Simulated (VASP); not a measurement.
# WS2 (Tungstenite) with PBE + D3(BJ): from relaxation to properties, part 6 of 9

How well does PBE + D3(BJ) reproduce what experiment finds for WS2 (Tungstenite)? The cell is relaxed first, and properties follow on it. The start is a cell from a database of measured crystal structures.

VASP 6.6.1, plane waves and PAW; the level of theory is named at each step.

So far, gap on the k-mesh (eV): step 2 (relaxing cell and atoms (PBE + D3(BJ))) 1.01; step 6 (density of states (PBE + D3(BJ))) 0.973; step 8 (dielectric tensor and Born charges (PBE + D3(BJ))) 0.906. The relaxed cell has a = 3.149, c = 12.115 Å (conventional setting).

## (9) Optical spectrum (PBE + D3(BJ))

Level of this step: PBE with D3(BJ); plane waves and PAW (W, S) (VASP).

LOPTICS sums transitions from filled to empty bands. NBANDS is raised for it.

The input, INCAR:

```
SYSTEM = WS2
PREC = Accurate
ENCUT = 400
EDIFF = 1E-06
NELM = 100
ISMEAR = 0
SIGMA = 0.05
LREAL = .FALSE.
ALGO = Normal
GGA = PE
IVDW = 12
NBANDS = 66
LASPH = .TRUE.
LORBIT = 11
LWAVE = .FALSE.
LCHARG = .FALSE.
KPAR = 4
LOPTICS = .TRUE.
NEDOS = 1500
CSHIFT = 0.1
```

The input, POSCAR:

```
WS2
1.0
    3.1486605179      0.0000000000      0.0000000000
   -1.5743302589      2.7268199963      0.0000000000
    0.0000000000      0.0000000000     12.1150909766
W S
2 4
Direct
    0.3333333333      0.6666666667      0.2500000000
    0.6666666667      0.3333333333      0.7500000000
    0.3333333333      0.6666666667      0.6200982082
    0.6666666667      0.3333333333      0.1200982082
    0.3333333333      0.6666666667      0.8799017918
    0.6666666667      0.3333333333      0.3799017918
```

The input, KPOINTS:

```
Automatic mesh
0
Gamma
10 10 3
0 0 0
```

Potentials, in the order of the species: W and S (PBE family, release 64).

Started as:

```console
mpirun -np 4 vasp_std
```

What it wrote:

```text
[... set-up lines as in an earlier step ...]
 entering main loop
       N       E                     dE             d eps       ncg     rms          rms(c)
DAV:   1     0.128858063541E+03    0.12886E+03   -0.11707E+04  3696   0.393E+02
DAV:   2    -0.417460482803E+02   -0.17060E+03   -0.15869E+03  4454   0.121E+02
DAV:   3    -0.500206977948E+02   -0.82746E+01   -0.81548E+01  4512   0.249E+01
DAV:   4    -0.500756200240E+02   -0.54922E-01   -0.54903E-01  4496   0.218E+00
DAV:   5    -0.500760245509E+02   -0.40453E-03   -0.40451E-03  4568   0.192E-01    0.404E+01
DAV:   6    -0.476953383986E+02    0.23807E+01   -0.10755E+00  5330   0.596E+00    0.172E+01
DAV:   7    -0.474250126058E+02    0.27033E+00   -0.67438E-01  4076   0.405E+00    0.974E+00
DAV:   8    -0.472834347983E+02    0.14158E+00   -0.25047E-01  4876   0.200E+00    0.940E-01
DAV:   9    -0.472754764866E+02    0.79583E-02   -0.42941E-02  4460   0.748E-01    0.922E-01
DAV:  10    -0.472762412732E+02   -0.76479E-03   -0.59331E-03  4300   0.181E-01    0.507E-01
DAV:  11    -0.472760600493E+02    0.18122E-03   -0.19119E-04  4326   0.461E-02    0.560E-01
DAV:  12    -0.472762078848E+02   -0.14784E-03   -0.21829E-04  4126   0.441E-02    0.160E-01
DAV:  13    -0.472762008348E+02    0.70500E-05   -0.24179E-05  4212   0.138E-02    0.906E-02
DAV:  14    -0.472762006372E+02    0.19761E-06   -0.31644E-06  4292   0.739E-03
   1 F= -.49902364E+02 E0= -.49902364E+02  d E =-.877563E-12
 optical routines
 imaginary and real dielectric function
 recalculating local potential from charge density
 direction            1
 direction            2
 direction            3
```

Elapsed: 24 s, on 4 MPI ranks of Intel Xeon 6975P-C (Granite Rapids), shared host; peak memory 1.3 GiB.

From OUTCAR (step 9):

```text
   k-points           NKPTS =     28   k-points in BZ     NKDIM =     28   number of bands    NBANDS=     66

   NELECT =      36.0000    total number of electrons

 E-fermi :   6.8910

 k-point     1 :       0.0000    0.0000    0.0000
  band No.  band energies     occupation
    ...
     14       4.4892      2.00000
     15       4.4892      2.00000
     16       5.2920      2.00000
     17       5.3733      2.00000
     18       6.6760      2.00000
     19       8.9634      0.00000
     20       8.9634      0.00000
     21       8.9786      0.00000
     22       8.9786      0.00000
     23       8.9795      0.00000
    ...

 Edisp (eV)   -2.62616

  Total       0.00050     0.00050     0.01555     0.00000    -0.00000     0.00000
  in kB       0.00773     0.00773     0.23955     0.00000    -0.00000     0.00000
  external pressure =        0.09 kB  Pullay stress =        0.00 kB

 POSITION                                       TOTAL-FORCE (eV/Angst)
 -----------------------------------------------------------------------------------
     -0.00000      1.81788      3.02877        -0.000000     -0.000000      0.000000
      1.57433      0.90894      9.08632        -0.000000     -0.000000      0.000000
     -0.00000      1.81788      7.51255        -0.000000      0.000000      0.001621
      1.57433      0.90894      1.45500        -0.000000     -0.000000      0.001621
     -0.00000      1.81788     10.66009         0.000000      0.000000     -0.001621
      1.57433      0.90894      4.60254         0.000000     -0.000000     -0.001621
 -----------------------------------------------------------------------------------
    total drift:                               -0.000000      0.000000     -0.000000

  FREE ENERGIE OF THE ION-ELECTRON SYSTEM (eV)
  ---------------------------------------------------
  free  energy   TOTEN  =       -49.9023635937 eV

  energy  without entropy=      -49.9023635937  energy(sigma->0) =      -49.90236359

 plasma frequency squared (from intraband transitions) (eV^2)
  --------------------------------------------------------------------------------------
       0.000       0.000       0.000
       0.000       0.000       0.000
       0.000       0.000       0.000

[... 8 parts as in an earlier step ...]

[... 8 further parts left out ...]
```

These are independent-particle spectra without excitons or local fields, and fine structure depends on the mesh and on CSHIFT.

This step gave:

```yaml
bands: 66
irreducible_k_points: 28
fermi_energy: 6.891 eV
pressure: 0.008500 GPa
conduction_bottom_at_k: 0.2, 0.2, 0
least_direct_gap_at_k: 0.3, 0.3, 0
gap_on_the_k_mesh: 0.9732 eV
least_direct_gap_on_the_k_mesh: 2.153 eV
```

The imaginary dielectric function has structure finer than the step of the table below, so its rows give means over 1 eV, whole bins alone (the curve runs from 0 to 25.0 eV). Peaks (eV: height): xx 2.8: 21.6; zz 6.2: 20.0, 9.0: 11.2.

The imaginary dielectric function by photon energy; means over each step:

| photon energy (eV) | xx | zz |
| --- | --- | --- |
| 1 | 0.307 | 0.0805 |
| 2 | 5.75 | 0.451 |
| 3 | 18.1 | 4.67 |
| 4 | 14.4 | 5.64 |
| 5 | 13.6 | 11.1 |
| 6 | 10.3 | 16.4 |
| 7 | 7.50 | 7.96 |
| 8 | 5.06 | 7.93 |
| 9 | 4.16 | 10.3 |
| 10 | 4.63 | 7.12 |
| 11 | 4.43 | 4.79 |
| 12 | 3.91 | 3.43 |
| 13 | 2.79 | 2.05 |
| 14 | 2.30 | 1.68 |
| 15 | 1.84 | 1.94 |
| 16 | 1.34 | 1.25 |
| 17 | 0.962 | 0.754 |
| 18 | 0.725 | 0.565 |
| 19 | 0.535 | 0.372 |
| 20 | 0.370 | 0.374 |
| 21 | 0.260 | 0.241 |
| 22 | 0.233 | 0.195 |
| 23 | 0.195 | 0.178 |
| 24 | 0.191 | 0.157 |

The real dielectric function by photon energy:

```csv
photon energy (eV),xx,zz
0,14.6,9.66
1,15.8,10.0
2,23.9,11.6
3,10.1,11.2
4,7.04,12.4
5,1.13,11.2
6,-0.469,6.69
7,-3.45,-1.25
8,-1.95,2.79
9,-0.912,-0.924
10,-1.48,-3.11
11,-0.109,-3.84
12,-2.31,-3.34
13,-1.71,-2.54
14,-1.59,-1.63
15,-1.93,-1.69
16,-1.34,-1.64
17,-1.26,-1.45
18,-0.971,-1.10
19,-0.793,-0.739
20,-0.576,-0.502
21,-0.367,-0.380
22,-0.217,-0.228
23,-0.0850,-0.0912
24,0.0297,0.0107
```

Its static limit, 13.0, stands beside 11.6 from the response with local fields; local fields, the finite band count and the meshes make the difference. This mesh misses the point of the least direct gap (1.84 eV in the band run), so the true onset lies lower. The mean of ε2 over directions passes 5 % of its top at 1.81 eV, against a least direct gap of 2.15 eV on this mesh; what lies under the gap is the tail of the broadening by CSHIFT. The indirect gap (0.90 eV in the band run) doesn't show, since phonons are left out.

## (10) Core-level energies (PBE + D3(BJ))

Core levels shift with the potential at each site, so they tell like atoms on unlike sites apart.

INCAR: that of step 9 with these lines changed.

```diff
@@ -11,3 +11,3 @@
 IVDW = 12
-NBANDS = 66
+NBANDS = 24
 LASPH = .TRUE.
@@ -17,4 +17,2 @@
 KPAR = 4
-LOPTICS = .TRUE.
-NEDOS = 1500
-CSHIFT = 0.1
+ICORELEVEL = 1
```

POSCAR is that of step 9.

The input, KPOINTS:

```
Automatic mesh
0
Gamma
7 7 2
0 0 0
```

Started as:

```console
mpirun -np 4 vasp_std
```

What it wrote:

```text
[... set-up lines as in an earlier step ...]
 entering main loop
       N       E                     dE             d eps       ncg     rms          rms(c)
[... 14 cycles as in an earlier step ...]
   1 F= -.49904123E+02 E0= -.49904123E+02  d E =-.248557E-13
```

Elapsed: 8 s, on 4 MPI ranks; peak memory 0.83 GiB; 24 s of CPU time.

From OUTCAR (step 10):

```text
   NELECT =      36.0000    total number of electrons

 the core state eigenenergies are
   1-  1s -69457.0813  2s -11977.8668  2p -10471.4603  3s  -2750.5680  3p  -2304.6798
       3d  -1792.6412  4s   -559.0127  4p   -412.7930  4d   -227.6660  4f    -22.5399
       5s    -68.1170  5p    -32.2708
   2-  1s -69457.0813  2s -11977.8668  2p -10471.4603  3s  -2750.5680  3p  -2304.6798
       3d  -1792.6412  4s   -559.0127  4p   -412.7930  4d   -227.6660  4f    -22.5399
       5s    -68.1170  5p    -32.2708
   3-  1s  -2393.3854  2s   -199.4637  2p   -144.2362
   4-  1s  -2393.3854  2s   -199.4637  2p   -144.2362
   5-  1s  -2393.3854  2s   -199.4637  2p   -144.2362
   6-  1s  -2393.3854  2s   -199.4637  2p   -144.2362

 E-fermi :   6.9169

 Edisp (eV)   -2.62616

[... 20 parts as in an earlier step ...]

[... 1 further part left out ...]
```

These are scalar-relativistic Kohn-Sham levels of the ground state, with no core hole, so they are not binding energies.

This step gave:

- bands: 24
- irreducible k-points: 16
- Fermi energy: 6.917 eV
- pressure: 0.01105 GPa
- conduction bottom at k: 0.1429, 0.1429, 0
- least direct gap at k: 0, 0, 0
- gap on the k-mesh: 1.012 eV
- least direct gap on the k-mesh: 2.287 eV

Kohn-Sham core levels. Core levels, by row:

```
atom  shell  level below the valence-band top (eV)
  W1     1s                                  69464
  W1     2s                                  11984
  W1     2p                                  10478
  W1     3s                                   2757
  W1     3p                                   2311
  W1     3d                                   1799
  W1     4s                                  565.7
  W1     4p                                  419.5
  W1     4d                                  234.3
  W1     4f                                  29.22
  W1     5s                                  74.79
  W1     5p                                  38.95
  W2     1s                                  69464
  W2     2s                                  11984
  W2     2p                                  10478
  W2     3s                                   2757
  W2     3p                                   2311
  W2     3d                                   1799
  W2     4s                                  565.7
  W2     4p                                  419.5
  W2     4d                                  234.3
  W2     4f                                  29.22
  W2     5s                                  74.79
  W2     5p                                  38.95
  S3     1s                                   2400
  S3     2s                                  206.1
  S3     2p                                  150.9
  S4     1s                                   2400
  S4     2s                                  206.1
  S4     2p                                  150.9
  S5     1s                                   2400
  S5     2s                                  206.1
  S5     2p                                  150.9
  S6     1s                                   2400
  S6     2s                                  206.1
  S6     2p                                  150.9
```

Atoms of one element give levels within 0.1 eV of each other.

(Part 6 of 9 ends here.)

[Lines on the potential files, build, host, timing and source positions are cut from VASP's logs without a mark.]

[Logs are printed without paths, hosts, clocks, repeated set-up lines and the standing remarks that a program may print on its own settings, such as how far it seeks lower states.]

[Hosts, paths, dates, database ids (printed as entryN), source tags and the programs' standing remarks are cut or masked in the printed files.]

[A measured line is paired with the nearest computed mode of its activity, which favours agreement.]

[In band tables of VASP the shares of atoms and orbitals are scaled to a sum of 1 inside the atoms' spheres.]
